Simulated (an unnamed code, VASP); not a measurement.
# Cross-check of Cr2CdSe4 between VASP and the unnamed code

One calculation is typed for both programs; each brings its own data sets. How far apart do they land? The cell is taken from a series of runs on this material, whose earlier steps may have relaxed, scaled, displaced or heated it; both programs get it as it stands.

Program: the unnamed code. Level of theory: plane waves, with VASP 6.6.1 beside it; PBE with D3(BJ). Results are calculated unless marked as measured.

## 1. The starting structure

It takes space group Fd-3m (No. 227, cubic). Conventional cell: a = 10.740 Å, b = 10.740 Å, c = 10.740 Å, α = 90.00°, β = 90.00°, γ = 90.00°. Nearest to Cr lie 6 Se at 2.54 Å. Nearest to Cd lie 4 Se at 2.59 Å. Nearest to Se lie 3 Cr at 2.54 Å and 1 Cd at 2.59 Å. Farther neighbours and most contacts between anions are not listed.

As a file:

```cif
data_structure
_symmetry_space_group_name_H-M 'P 1'
_symmetry_Int_Tables_number 1
_cell_length_a 7.5943
_cell_length_b 7.5943
_cell_length_c 7.5943
_cell_angle_alpha 60.000
_cell_angle_beta 60.000
_cell_angle_gamma 60.000
_cell_volume 309.71
loop_
_atom_site_label
_atom_site_type_symbol
_atom_site_fract_x
_atom_site_fract_y
_atom_site_fract_z
_atom_site_occupancy
Cr1 Cr 0.62500 0.62500 0.62500 1
Cr2 Cr 0.12500 0.62500 0.62500 1
Cr3 Cr 0.62500 0.62500 0.12500 1
Cr4 Cr 0.62500 0.12500 0.62500 1
Cd5 Cd 0.00000 0.00000 0.00000 1
Cd6 Cd 0.25000 0.25000 0.25000 1
Se7 Se 0.38940 0.38940 0.38940 1
Se8 Se 0.41820 0.86060 0.86060 1
Se9 Se 0.38940 0.38940 0.83180 1
Se10 Se 0.86060 0.41820 0.86060 1
Se11 Se 0.83180 0.38940 0.38940 1
Se12 Se 0.86060 0.86060 0.86060 1
Se13 Se 0.38940 0.83180 0.38940 1
Se14 Se 0.86060 0.86060 0.41820 1
```

## 2. The unnamed code: relaxation of cell and atoms, PBE with D3(BJ)

The unnamed code runs on its default PAW (the set named soft_2) files.

The relaxed volume is the usual yardstick between codes: in a stiff, nearly cubic crystal its relative difference is about their pressure difference at one cell divided by the bulk modulus.

The input, input.yaml:

```yaml
crystal:
  lattice:
    - [0.0, 5.37, 5.37]
    - [5.37, 0.0, 5.37]
    - [5.37, 5.37, 0.0]
  atoms:
    - { symbol: Cr, position: [0.625, 0.625, 0.625], spin: 3.0 }
    - { symbol: Cr, position: [0.125, 0.625, 0.625], spin: 3.0 }
    - { symbol: Cr, position: [0.625, 0.625, 0.125], spin: 3.0 }
    - { symbol: Cr, position: [0.625, 0.125, 0.625], spin: 3.0 }
    - { symbol: Cd, position: [0.0, 0.0, 0.0] }
    - { symbol: Cd, position: [0.25, 0.25, 0.25] }
    - { symbol: Se, position: [0.3894, 0.3894, 0.3894] }
    - { symbol: Se, position: [0.4182, 0.8606, 0.8606] }
    - { symbol: Se, position: [0.3894, 0.3894, 0.8318] }
    - { symbol: Se, position: [0.8606, 0.4182, 0.8606] }
    - { symbol: Se, position: [0.8318, 0.3894, 0.3894] }
    - { symbol: Se, position: [0.8606, 0.8606, 0.8606] }
    - { symbol: Se, position: [0.3894, 0.8318, 0.3894] }
    - { symbol: Se, position: [0.8606, 0.8606, 0.4182] }
kpoints:
  mp_grid: { grid: [6, 6, 6] }
hamiltonian:
  xc: pbe
  dispersion: d3bj
scf:
  occupations: { method: gaussian, width: 0.01 }
output:
  forces: true
  stress: true
  eigenvalues: true
  populations: true
  write_density: true
  write_potential: true
  elf: true
  volumetric_format: npy
magnetization:
  spin_polarized: true
relax:
  adjacent_minimum: "off"
  f_tol: 0.005
  max_steps: 60
  cell: { stress_tol: 0.03 }
```

Started as:

```
dft run input.yaml --threads 4 --pin off --max-ram 16384MiB --backend cpu --events-out ev --progress --plain --runs-dir out
```

Numbers of over 12 decimals in the logs are rounded to 6 here.

The log of the run:

```text
Engine: dft, x86_64-unknown-linux-gnu
Pseudopotentials: kind: paw
Pseudopotential: Cr, paw, valence charge 14, recommended cutoff 420 eV (normal), Cr.paw
Pseudopotential: Cd, paw, valence charge 20, recommended cutoff 420 eV (normal), Cd.paw
Pseudopotential: Se, paw, valence charge 16, recommended cutoff 420 eV (normal), Se.paw
Functional definition: PBE
  parameter kappa = 0.804
  parameter beta = 0.066725
  exchange = pbe_x(kappa = kappa, mu = beta*pi^2/3)
  correlation = pbe_c(beta = beta)
Crystal: 14 atoms, lattice volume = 309.708 Å³
Basis set: ecut = 420 eV, 5985 PW (Γ), exchange–correlation on 108×108×108 points (8 copies of the dense FFT grid, shifted against one another)
Bands: 142, of which v1, the nominal top of the filled ones, is band 112 counted from 1 (111 counted from 0)
Symmetry: 48 space group operations
Space group: Fd-3m (ITA 227), of the structure as read, at distance tolerance 6.8e-5 Å
Magnetic group: BNS 227.128 (UNI 1630), of the structure as read, at distance tolerance 6.8e-5 Å
k-points: 16 of 216
Non-local potential: Cr, projectors of the file, l = 0: 3, l = 1: 2, l = 2: 3, l = 3: 1
Non-local potential: Cd, projectors of the file, l = 0: 3, l = 1: 2, l = 2: 2, l = 3: 1
Non-local potential: Se, projectors of the file, l = 0: 2, l = 1: 2, l = 2: 3, l = 3: 1
PAW form: soft (Blöchl's): semilocal exchange-correlation on the pseudo side does not see the compensation charge
PAW one-centre angular grid: Cr, 590 points (default); XC on 64 Gauss nodes
PAW one-centre angular grid: Cd, 590 points (default); XC on 64 Gauss nodes
PAW one-centre angular grid: Se, 590 points (default); XC on 64 Gauss nodes
Initial density: superposition of atomic densities (chi_scale 0.1, normalization cell, long waves kept (reshape's long-wave potential 0.04 eV rms))
Starting moments: Σ|m| = 12 μB on 4 of 14 sites
Initial wavefunctions: pseudopotential atomic-orbital guess
Functional: x = pbe(κ = 0.804, μ = 0.219515), c = pbe(β = 0.066725)
SCF iter   1: F=—  HF=-73788.598135 eV  |F-HF|=—  |Δ(HF+E_count)|=         —  Δρ=3.60e-2 (↑3.60e-2 ↓2.71e-2)  dr2=8.07e0  dr2_m=1.07e0  M=12.000 μB ∫|m|=13.003 μB  β_m=0.30  ethr=3.10e-3  ⟨swp⟩=5.6  Hψ=15308  notcnv=0  defer=33
Mixer restart at iter 1: flushing history
preconditioner: auto → Resta (q_TF=auto, 2.585 Å⁻¹)  ε∞=5.3  [insulator: Δε(μ)=0.056 eV  Ē_g=9.933 eV  σ=0.010 eV  W_gap=0.67  n_scr=88 (ndim 8)  ℏωp=20.7 eV  f_vac=0.055  D(μ)=0.71/eV (n_scr^D=0)  ε∞_Penn≈5.3]
spin=Collinear: Resta preconditioning applied to the charge; magnetization (m = ρ↑ − ρ↓) channel mixes plain (no charge-response kernel on spin).
SCF iter   2: F=—  HF=-73786.828708 eV  |F-HF|=—  |Δ(HF+E_count)|=    1.77e0  Δρ=2.25e-2 (↑2.25e-2 ↓1.96e-2)  dr2=2.93e0  dr2_m=5.49e-1  M=11.991 μB ∫|m|=13.137 μB  β_m=0.54  ethr=3.10e-3  ⟨swp⟩=2.0  Hψ=6863  notcnv=0  defer=625
SCF iter   3: F=—  HF=-73786.197307 eV  |F-HF|=—  |Δ(HF+E_count)|=   6.31e-1  Δρ=8.86e-3 (↑8.86e-3 ↓6.53e-3)  dr2=2.26e-1  dr2_m=9.84e-2  M=12.000 μB ∫|m|=13.522 μB  β_m=0.61  ethr=1.31e-3  ⟨swp⟩=2.0  Hψ=6160  notcnv=0  defer=625
SCF iter   4: F=—  HF=-73786.200373 eV  |F-HF|=—  |Δ(HF+E_count)|=         —  Δρ=3.20e-3 (↑1.28e-3 ↓3.20e-3)  dr2=6.14e-2  dr2_m=5.56e-3  M=12.000 μB ∫|m|=13.750 μB  β_m=0.61  ethr=1.01e-4  ⟨swp⟩=3.2  Hψ=8934  notcnv=0  defer=625
Mixer restart at iter 4: flushing history
SCF iter   5: F=—  HF=-73786.212829 eV  |F-HF|=—  |Δ(HF+E_count)|=   1.25e-2  Δρ=1.94e-3 (↑1.94e-3 ↓1.33e-3)  dr2=1.04e-2  dr2_m=5.34e-3  M=12.000 μB ∫|m|=13.823 μB  β_m=0.73  ethr=2.74e-5  ⟨swp⟩=2.4  Hψ=7112  notcnv=0  defer=615
SCF iter   6: F=—  HF=-73786.212510 eV  |F-HF|=—  |Δ(HF+E_count)|=   3.19e-4  Δρ=7.24e-4 (↑4.28e-4 ↓7.24e-4)  dr2=5.35e-3  dr2_m=1.46e-4  M=12.000 μB ∫|m|=13.823 μB  β_m=0.81  ethr=4.66e-6  ⟨swp⟩=2.2  Hψ=6870  notcnv=0  defer=615
SCF iter   7: F=—  HF=-73786.214242 eV  |F-HF|=—  |Δ(HF+E_count)|=   1.73e-3  Δρ=2.46e-4 (↑2.46e-4 ↓1.79e-4)  dr2=9.00e-4  dr2_m=5.78e-6  M=12.000 μB ∫|m|=13.851 μB  β_m=0.90  ethr=2.39e-6  ⟨swp⟩=2.0  Hψ=6531  notcnv=0  defer=615
SCF iter   8: F=—  HF=-73786.214778 eV  |F-HF|=—  |Δ(HF+E_count)|=   5.35e-4  Δρ=1.09e-4 (↑1.09e-4 ↓8.93e-5)  dr2=1.05e-4  dr2_m=2.10e-6  M=12.000 μB ∫|m|=13.847 μB  β_m=0.84  ethr=4.02e-7  ⟨swp⟩=2.0  Hψ=6190  notcnv=0  defer=615
SCF iter   9: F=—  HF=-73786.214827 eV  |F-HF|=—  |Δ(HF+E_count)|=   4.94e-5  Δρ=8.00e-5 (↑8.00e-5 ↓3.13e-5)  dr2=3.71e-5  dr2_m=2.10e-6  M=12.000 μB ∫|m|=13.846 μB  β_m=0.92  ethr=4.69e-8  ⟨swp⟩=2.0  Hψ=8148  notcnv=0  defer=615
SCF iter  10: F=—  HF=-73786.214848 eV  |F-HF|=—  |Δ(HF+E_count)|=   2.14e-5  Δρ=1.86e-5 (↑1.86e-5 ↓7.72e-6)  dr2=2.46e-6  dr2_m=1.16e-7  M=12.000 μB ∫|m|=13.847 μB  β_m=0.94  ethr=1.66e-8  ⟨swp⟩=2.0  Hψ=5936  notcnv=0  defer=615
[...]
atom   1  Cr     0.00000000    -0.00000000    -0.00000000
  atom   2  Cr     0.00000000    -0.00000000    -0.00000000
  atom   3  Cr     0.00000000    -0.00000000     0.00000000
  atom   4  Cr    -0.00000000    -0.00000000    -0.00000000
  atom   5  Cd    -0.00000000    -0.00000000    -0.00000000
  atom   6  Cd     0.00000000     0.00000000     0.00000000
  atom   7  Se    -0.00090539    -0.00090539    -0.00090539
  atom   8  Se     0.00090539    -0.00090539    -0.00090539
  atom   9  Se     0.00090539     0.00090539    -0.00090539
  atom  10  Se    -0.00090539     0.00090539    -0.00090539
  atom  11  Se    -0.00090539     0.00090539     0.00090539
  atom  12  Se     0.00090539     0.00090539     0.00090539
  atom  13  Se     0.00090539    -0.00090539     0.00090539
  atom  14  Se    -0.00090539    -0.00090539     0.00090539
  max |Σ_I F_I| component: 1.23e-17 eV/Å
--- Stress (GPa, compression-positive) ---
       -0.028963      -0.000000      -0.000000
       -0.000000      -0.028963      -0.000000
       -0.000000      -0.000000      -0.028963
  P = ⅓ Tr σ = -0.0290 GPa (-0.290 kbar)
--- Band table (eV; the first three rows and the last of 32) ---
  k-point 0 ↑: bands = [... 108 lower, 8.6939, 8.8005, 8.8005, 8.8005, 8.8946, 8.8946, 8.8946, 9.7207, ... 26 higher]
  k-point 1 ↑: bands = [... 108 lower, 8.7048, 8.8004, 8.8502, 8.8502, 8.8875, 8.8875, 8.9056, 9.3994, ... 26 higher]
  k-point 2 ↑: bands = [... 108 lower, 8.7297, 8.8003, 8.8465, 8.8465, 8.9920, 9.0494, 9.0494, 9.1845, ... 26 higher]
  k-point 15 ↓: bands = [... 108 lower, 11.6275, 11.6275, 11.6639, 11.6639, 11.8482, 11.8482, 11.9588, 11.9588, ... 26 higher]
--- Relaxed structure (3 steps of the walk, 3 accepted, 1 SCFs on fresh bases) ---
  F+E_penalty+E_count = -73786.23526531 eV   max|allowed force component| = 9.054e-4 eV/Å   (the final SCF, on the basis selected at the relaxed cell)
  cell:  # Å, volume = 306.2733 Å³
    - [0, 5.350073, 5.350073]
    - [5.350073, 0, 5.350073]
    - [5.350073, 5.350073, 0]
  atoms:
    - { symbol: Cr, position: [0.625000, 0.625000, 0.625000] }
    - { symbol: Cr, position: [0.125000, 0.625000, 0.625] }
    - { symbol: Cr, position: [0.625000, 0.625000, 0.125000] }
    - { symbol: Cr, position: [0.625000, 0.125000, 0.625] }
    - { symbol: Cd, position: [1.442141756431902e-19, 0, -1.2113990754028e-19] }
    - { symbol: Cd, position: [0.25, 0.25, 0.25] }
    - { symbol: Se, position: [0.389997, 0.389997, 0.389997] }
    - { symbol: Se, position: [0.419990, 0.860003, 0.860003] }
    - { symbol: Se, position: [0.389997, 0.389997, 0.830010316002] }
    - { symbol: Se, position: [0.860003, 0.419990, 0.860003] }
    - { symbol: Se, position: [0.830010316002, 0.389997, 0.389997] }
    - { symbol: Se, position: [0.860003, 0.860003, 0.860003] }
    - { symbol: Se, position: [0.389997, 0.830010316002, 0.389997] }
    - { symbol: Se, position: [0.860003, 0.860003, 0.419990] }
--- Löwdin populations: 14 sites ---
  site symbol       q [e]    m [muB]
     0     Cr     13.3296     3.1513
     1     Cr     13.3296     3.1513
     2     Cr     13.3296     3.1513
     3     Cr     13.3296     3.1513
     4     Cd     18.7699     0.0276
     5     Cd     18.7699     0.0276
     6     Se     16.5259    -0.1082
     7     Se     16.5259    -0.1082
     8     Se     16.5259    -0.1082
     9     Se     16.5259    -0.1082
    10     Se     16.5259    -0.1082
    11     Se     16.5259    -0.1082
    12     Se     16.5259    -0.1082
    13     Se     16.5259    -0.1082
  spilling = 0.004173 (of n_electrons = 224.000000)
```

The job ended after 84 s (4 threads of Intel Xeon Platinum 8488C (Sapphire Rapids), shared host; peak memory 2 GiB).

The column dr2 measures how far the density is from self-consistency, as an energy; F and HF (Harris–Foulkes) agree once it is small.

[end of part 1 of 2]

[Lines on the potential files, build, host, timing and source positions are cut from VASP's logs without a mark.]

[Logs are printed without paths, hosts, clocks, repeated set-up lines and the standing remarks that a program may print on its own settings, such as how far it seeks lower states.]

[Hosts, paths, dates, database ids (printed as entryN), source tags and the programs' standing remarks are cut or masked in the printed files.]

[VASP runs that did not converge can be left out without a line of their own.]
